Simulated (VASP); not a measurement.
Write the native input for VASP 6.6.1 that does the following.

- Task: single point
- Functional: PBE
- Potentials or basis: VASP PAW PBE potentials, release 64 (Na_pv, Sc_sv, Se)
- Cutoff: 520 eV
- k mesh: 2 × 2 × 2
- Occupations: fermi-dirac, width 0.1 eV
- Spin: no spin polarisation
- Dipole correction: no
- Further INCAR settings: LREAL = Auto; ALGO = Fast; EDIFF = 1e-06; NBANDS = 70

The structure of Na3Sc4Se8 (a cell with a defect) lies in POSCAR:

```
Na3Sc4Se8
1.0
    3.9447796000      6.8325586900     -0.0000016400
   -3.9447796000      6.8325586900     -0.0000016400
    0.0000000000     -2.2775179000      6.9478995500
Na Sc Se
3 4 8
Direct
   -0.0024156500     -0.1211274786     -0.0012845900
    0.4787837850      0.0194399980      0.0040755939
    0.5193147993      0.4868001818     -0.0030978211
    0.2499598183      0.2419259094      0.4890899447
    0.2493332641      0.7555767561      0.5015054727
    0.7495605807      0.2604229873      0.5113026794
    0.7500925401      0.7410922907      0.4996956880
    0.1198977206      0.1218413019      0.7167333610
    0.3828815681      0.3860759164      0.2840746685
    0.1314015087      0.6009496680      0.6990629565
    0.3785255025      0.8737924625      0.2726415430
    0.6197393875      0.1143958190      0.7197532388
    0.8803442570      0.3762382734      0.2829698453
    0.6178416753      0.6296111542      0.7260428867
    0.8668367857      0.8911347212      0.3035600713
```

The input as run:

INCAR

```
  ALGO = Fast
  EDIFF = 1E-6
  ENCUT = 520
  GGA = PE
  ISIF = 2
  ISMEAR = -1
  LASPH = True
  LCHARG = False
  LREAL = Auto
  LWAVE = False
  NBANDS = 70
  NELM = 100
  PREC = Accurate
  SIGMA = 0.1
```

KPOINTS

```
k-points
0
Gamma
  2 2 2
```

Potentials or basis: VASP PAW PBE potentials, release 64 (Na_pv, Sc_sv, Se).

Run with:

```bash
$ cat potpaw_PBE.64/Na_pv/POTCAR potpaw_PBE.64/Sc_sv/POTCAR potpaw_PBE.64/Se/POTCAR > POTCAR
$ mpirun -np 1 vasp_std > vasp.out
```

Results of the run:

* Pressure: 0.3 GPa
* Largest force: 0.605 eV/Å
* Band gap on the k mesh: none (metal or under the smearing width)

Caveat: the k mesh is coarse (spacing up to 0.47 Å⁻¹), so the values aren't converged.

Wall time 19 min on 1 thread of Intel(R) Xeon(R) Platinum 8375C CPU @ 2.90GHz (Ice Lake), on a shared host, peak memory 0.51 GiB.
